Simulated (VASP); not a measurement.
# TaGa3 (I4/mmm) in VASP: single point with r2SCAN

Aim: the single point of TaGa3 with r2SCAN.

Everything below comes from runs of VASP 6.6.1. Logs are shortened: lines on timing, memory, paths and dates and some standing lists are left out, and cuts for length are marked.

### Step 1. The structure

It takes space group I4/mmm (No. 139, tetragonal). Conventional cell: a = 3.790 Å, b = 3.790 Å, c = 8.672 Å, α = 90.00°, β = 90.00°, γ = 90.00°. Ga (site symmetry 4/mmm) has 4 Ta at 2.68 Å and 8 Ga at 2.88 Å as nearest neighbours. Around Ga (site symmetry -4m2) lie 8 Ga at 2.68 to 2.88 Å and 4 Ta at 2.88 Å. Ta (site symmetry 4/mmm) is surrounded by 12 Ga at 2.68 to 2.88 Å.

### Step 2. Single point, r2SCAN

POSCAR reads:

```
TaGa3
1.0
   -1.8951726944      1.8951726944      4.3358646730
    1.8951726944     -1.8951726944      4.3358646730
    1.8951726944      1.8951726944     -4.3358646730
Ga Ta
3 1
Direct
    0.5000000000      0.5000000000      0.0000000000
    0.7500000000      0.2500000000      0.5000000000
    0.2500000000      0.7500000000      0.5000000000
    0.0000000000      0.0000000000      0.0000000000
```

INCAR.step1 reads:

```
SYSTEM = TaGa3
ALGO = Normal
EDIFF = 1E-4
ENCUT = 520
GGA = PE
ISMEAR = -1
LASPH = .TRUE.
LCHARG = .FALSE.
LREAL = .FALSE.
LWAVE = .TRUE.
NBANDS = 33
NELM = 100
PREC = Accurate
SIGMA = 0.1
```

INCAR.step2 reads:

```
SYSTEM = TaGa3
ALGO = Normal
EDIFF = 1E-6
ENCUT = 520
ISIF = 2
ISMEAR = -1
ISTART = 1
LASPH = .TRUE.
LCHARG = .FALSE.
LMIXTAU = .TRUE.
LREAL = .FALSE.
LWAVE = .FALSE.
METAGGA = R2SCAN
NBANDS = 33
NELM = 100
PREC = Accurate
SIGMA = 0.1
```

KPOINTS reads:

```
k-points
0
G
  8 8 8
  0 0 0
```

Potentials or basis: VASP PAW PBE potentials, release 64 (Ga_d, Ta_pv).

Run with:

```sh
$ cat potpaw_PBE.64/Ga_d/POTCAR potpaw_PBE.64/Ta_pv/POTCAR > POTCAR
$ cp INCAR.step1 INCAR
$ mpirun -np 1 vasp_std > vasp.out
$ cp INCAR.step2 INCAR
$ mpirun -np 1 vasp_std > vasp.out
```

OUTCAR:

```text
SYSTEM = TaGa3
   EDIFF = 1E-6
   ENCUT = 520
   ISIF = 2
   ISMEAR = -1
   ISTART = 1
   LASPH = .TRUE.
   LREAL = .FALSE.
   METAGGA = R2SCAN
   NELM = 100
   PREC = Accurate

 ion  position               nearest neighbor table
   1  0.500  0.500  0.000-   4 2.68   4 2.68   4 2.68   4 2.68   3 2.88   2 2.88   3 2.88   2 2.88
                             3 2.88   3 2.88   2 2.88   2 2.88
   2  0.750  0.250  0.500-   3 2.68   3 2.68   3 2.68   3 2.68   4 2.88   1 2.88   4 2.88   4 2.88
                             1 2.88   1 2.88   4 2.88   1 2.88
   3  0.250  0.750  0.500-   2 2.68   2 2.68   2 2.68   2 2.68   4 2.88   1 2.88   4 2.88   1 2.88
                             4 2.88   4 2.88   1 2.88   1 2.88
   4  0.000  0.000  0.000-   1 2.68   1 2.68   1 2.68   1 2.68   3 2.88   2 2.88   3 2.88   3 2.88
                             2 2.88   2 2.88   3 2.88   2 2.88

  LATTYP: Found a body centered tetragonal cell.
 ALAT       =     3.7903453888
 C/A-ratio  =     2.2878467413

  Lattice vectors:

 A1 = (  -1.8951726944,   1.8951726944,   4.3358646730)
 A2 = (   1.8951726944,  -1.8951726944,   4.3358646730)
 A3 = (   1.8951726944,   1.8951726944,  -4.3358646730)

Analysis of symmetry for initial positions (statically):
=====================================================================
 Subroutine PRICEL returns:
 Original cell was already a primitive cell.

 Routine SETGRP: Setting up the symmetry group for a
 body centered tetragonal supercell.

 Subroutine GETGRP returns: Found 16 space group operations
 (whereof 16 operations were pure point group operations)
 out of a pool of 16 trial point group operations.

The static configuration has the point symmetry D_4h.

Analysis of symmetry for dynamics (positions and initial velocities):
=====================================================================
 Subroutine PRICEL returns:
 Original cell was already a primitive cell.

 Routine SETGRP: Setting up the symmetry group for a
 body centered tetragonal supercell.

 Subroutine GETGRP returns: Found 16 space group operations
 (whereof 16 operations were pure point group operations)
 out of a pool of 16 trial point group operations.

The dynamic configuration has the point symmetry D_4h.

 Subroutine INISYM returns: Found 16 space group operations
 (whereof 16 operations are pure point group operations),
 and found     1 'primitive' translations

----------------------------------------------------------------------------------------

                                     Primitive cell

  volume of cell :      62.2921

  direct lattice vectors                    reciprocal lattice vectors
    -1.895172694  1.895172694  4.335864673     0.000000000  0.263828200  0.115317252
     1.895172694 -1.895172694  4.335864673     0.263828200  0.000000000  0.115317252
     1.895172694  1.895172694 -4.335864673     0.263828200  0.263828200  0.000000000

  length of vectors
     5.097360253  5.097360253  5.097360253     0.287929484  0.287929484  0.373109418

  position of ions in fractional coordinates (direct lattice)
     0.500000000  0.500000000  0.000000000
     0.750000000  0.250000000  0.500000000
     0.250000000  0.750000000  0.500000000
     0.000000000  0.000000000  0.000000000

  ion indices of the primitive-cell ions
   primitive index   ion index
                 1           1
                 2           2
                 3           3
                 4           4

----------------------------------------------------------------------------------------

 KPOINTS: k-points

Automatic generation of k-mesh.
 Grid dimensions read from file:
 generate k-points for:    8    8    8

 Generating k-lattice:

  Cartesian coordinates                     Fractional coordinates (reciprocal lattice)
     0.000000000  0.032978525  0.014414657     0.125000000 -0.000000000  0.000000000
     0.032978525  0.000000000  0.014414657    -0.000000000  0.125000000  0.000000000
     0.032978525  0.032978525  0.000000000     0.000000000  0.000000000  0.125000000

  Length of vectors
     0.035991185  0.035991185  0.046638677

  Shift w.r.t. Gamma in fractional coordinates (k-lattice)
     0.000000000  0.000000000  0.000000000

 Subroutine IBZKPT returns following result:
 ===========================================

 Found     59 irreducible k-points:

 Following reciprocal coordinates:
            Coordinates               Weight
  0.000000  0.000000  0.000000      1.000000
  0.125000 -0.000000  0.000000      8.000000
  0.250000 -0.000000  0.000000      8.000000
  0.375000 -0.000000  0.000000      8.000000
  0.500000 -0.000000  0.000000      4.000000
  0.125000  0.125000  0.000000      8.000000
[... 16 lines left out ...]
  0.250000  0.125000  0.125000     16.000000
  0.375000  0.125000  0.125000      8.000000
 [... further k-points ...]
   k-points           NKPTS =     59   k-points in BZ     NKDIM =     59   number of bands    NBANDS=     33
   number of dos      NEDOS =    301   number of ions     NIONS =      4
   total plane-waves  NPLWV =  64000
   dimension x,y,z NGX =    40 NGY =   40 NGZ =   40
   dimension x,y,z NGXF=    80 NGYF=   80 NGZF=   80
   ions per type =               3   1
   NGX,Y,Z   is equivalent  to a cutoff of  13.05, 13.05, 13.05 a.u.
   NGXF,Y,Z  is equivalent  to a cutoff of  26.09, 26.09, 26.09 a.u.
 SYSTEM =  TaGa3
   PREC   = accura    normal or accurate (medium, high low for compatibility)
   ISTART =      1    job   : 0-new  1-cont  2-samecut
   ICHARG =      0    charge: 1-file 2-atom 10-const
   ISPIN  =      1    spin polarized calculation?
   LNONCOLLINEAR =      F non collinear calculations
   LSORBIT =      F    spin-orbit coupling
   LASPH  =      T    aspherical Exc in radial PAW
   ENCUT  =  520.0 eV  38.22 Ry    6.18 a.u.   9.48  9.48  9.48*2*pi/ulx,y,z
   NELM   =    100;   NELMIN=  2; NELMDL=  0     # of ELM steps
   EDIFF  = 0.1E-05   stopping-criterion for ELM
   LREAL  =      F    real-space projection
   EDIFFG = 0.1E-04   stopping-criterion for IOM
   NSW    =      0    number of steps for IOM
   IBRION =     -1    ionic relax: 0-MD 1-quasi-New 2-CG
   NFREE  =      0    steps in history (QN), initial steepest desc. (CG)
   ISIF   =      2    stress and relaxation
   ISYM   =      2    0-nonsym 1-usesym 2-fastsym
   POTIM  = 0.5000    time-step for ionic-motion
   TEBEG  =    0.0;   TEEND  =   0.0 temperature during run
   PSTRESS=    0.0 pullay stress
   NELECT =      50.0000    total number of electrons
   NUPDOWN=      -1.0000    fix difference up-down
   EMIN   =  10.00;   EMAX   =-10.00  energy-range for DOS
   EFERMI =   0.00;   METHOD = LEGACY
   ISMEAR =    -1;   SIGMA  =   0.10  broadening in eV -4-tet -1-fermi 0-gaus
   EFERMI_NEDOS =   21; number of points for ismear=-14 and -15
   IALGO  =     38    algorithm
   IMIX   =      4    mixing-type and parameters
     AMIX     =   0.40;   BMIX     =  1.00
     AMIX_MAG =   1.60;   BMIX_MAG =  1.00
  volume/ion in A,a.u.               =      15.57       105.09
  Fermi-wavevector in a.u.,A,eV,Ry     =   1.521436  2.875097 31.494331  2.314768
  Thomas-Fermi vector in A             =   2.630151
   LORBIT       =      0    0 simple, 1 ext, 2 COOP (PROOUT), +10 PAW based schemes
   METAGGA = R2SCAN    functional components
   LHFCALC =     F    Hartree Fock is set to
   AEXX    =    0.0000 exact exchange contribution
   IVDW    =     0    specifies the selected vdW correction
   LEPSILON=     F    determine dielectric tensor
   LRPA    =     F    only Hartree local field effects (RPA)
 non-spin polarized calculation
  energy-cutoff  :      520.00
  volume of cell :       62.29
 maximum number of plane-waves:      1690
 NGX is ok and might be reduce to    40
   NGX = 19   NGY = 19   NGZ = 19

 number of electron      49.9999991 magnetization

 Free energy of the ion-electron system (eV)
  ---------------------------------------------------
  ext. energy  EPLUGINS =         0.00000000
  ---------------------------------------------------
  free energy    TOTEN  =       -83.72762070 eV

  energy without entropy =      -83.70467697  energy(sigma->0) =      -83.71614883

 E-fermi :   7.7767     XC(G=0): -13.6852

 val. band max:        7.7496053978   @ k =  -0.3750   0.3750   0.0000
 cond. band min:       7.7995996146   @ k =   0.5000   0.5000   0.3750
 fundamental gap:      0.0499942167
 Fermi energy:         7.7766643549

 k-point     1 :       0.0000    0.0000    0.0000
  band No.  band energies     occupation
      1     -28.4266      2.00000
      2     -28.4266      2.00000
      3     -28.2439      2.00000
      4      -8.5042      2.00000
      5      -8.4073      2.00000
      6      -8.3555      2.00000
[... 25 lines left out ...]
     32      12.3213      0.00000
     33      13.3615      0.00000

 k-point     2 :       0.1250   -0.0000    0.0000
  band No.  band energies     occupation
      1     -28.4357      2.00000
      2     -28.4262      2.00000
      3     -28.2435      2.00000
      4      -8.4790      2.00000
      5      -8.3966      2.00000
      6      -8.3363      2.00000
[... 25 lines left out ...]
     32      13.3035      0.00000
     33      14.5453      0.00000

 k-point     3 :       0.2500   -0.0000    0.0000
  band No.  band energies     occupation
      1     -28.4578      2.00000
      2     -28.4252      2.00000
      3     -28.2424      2.00000
      4      -8.4079      2.00000
      5      -8.3792      2.00000
      6      -8.3207      2.00000
[... 25 lines left out ...]
     32      13.5790      0.00000
     33      14.6061      0.00000

 k-point     4 :       0.3750   -0.0000    0.0000
  band No.  band energies     occupation
      1     -28.4797      2.00000
      2     -28.4242      2.00000
      3     -28.2413      2.00000
      4      -8.3660      2.00000
      5      -8.3445      2.00000
      6      -8.2972      2.00000
[... 673 lines left out ...]
     32      14.5426      0.00000
     33      15.8629      0.00000

 k-point    23 :       0.2500    0.1250    0.1250
  band No.  band energies     occupation
      1     -28.4752      2.00000
      2     -28.4521      2.00000
      3     -28.2384      2.00000
      4      -8.3756      2.00000
      5      -8.3521      2.00000
      6      -8.3278      2.00000
[... 25 lines left out ...]
     32      14.5877      0.00000
     33      15.9862      0.00000

 k-point    24 :       0.3750    0.1250    0.1250
  band No.  band energies     occupation
      1     -28.4836      2.00000
      2     -28.4512      2.00000
      3     -28.2378      2.00000
      4      -8.3571      2.00000
      5      -8.3487      2.00000
      6      -8.3038      2.00000
[... 25 lines left out ...]
     32      13.8477      0.00000
     33      15.8629      0.00000

 [... further k-points ...]

------------------------ aborting loop because EDIFF is reached ----------------------------------------

  FORCE on cell =-STRESS in cart. coord.  units (eV):
  Direction    XX          YY          ZZ          XY          YZ          ZX
  --------------------------------------------------------------------------------------
  -------------------------------------------------------------------------------------
  Total        0.0968039      0.0968039      0.0779343      0.0000000     -0.0000000      0.0000000
  in kB        2.4898331      2.4898331      2.0045004      0.0000000     -0.0000000      0.0000000
  external PRESSURE =       2.3280556 kB  Pullay stress =       0.0000000 kB

 VOLUME and BASIS-vectors are now :
 -----------------------------------------------------------------------------
  energy-cutoff  :      520.00
  volume of cell :       62.29
      direct lattice vectors                 reciprocal lattice vectors
    -1.895172694  1.895172694  4.335864673     0.000000000  0.263828200  0.115317252
     1.895172694 -1.895172694  4.335864673     0.263828200  0.000000000  0.115317252
     1.895172694  1.895172694 -4.335864673     0.263828200  0.263828200  0.000000000

 POSITION                                       TOTAL-FORCE (eV/Angst)
 -----------------------------------------------------------------------------------
      0.00000      0.00000      4.33586         0.000000      0.000000      0.000000
      0.00000      1.89517      2.16793        -0.000000     -0.000000     -0.000000
      1.89517      0.00000      2.16793         0.000000      0.000000      0.000000
      0.00000      0.00000      0.00000         0.000000      0.000000      0.000000
 -----------------------------------------------------------------------------------
    total drift:                               -0.000000     -0.000000      0.000000

  FREE ENERGIE OF THE ION-ELECTRON SYSTEM (eV)
  ---------------------------------------------------
  free  energy   TOTEN  =       -83.7276206991 eV

  energy  without entropy=      -83.7046769706  energy(sigma->0) =      -83.71614883
```

Wall time 7.3 min (1 thread of Intel Xeon Platinum 8488C (Sapphire Rapids), shared host); peak memory 0.32 GiB.

Results:

* Free energy: -83.7276 eV
* Pressure: 0.2 GPa
* Band gap on the k mesh: none (metal or under the smearing width)

Caveat: the PAW data sets were made with another functional, which shifts forces and pressure a little. The run has no spin-orbit coupling, so splittings on Ta are missing.
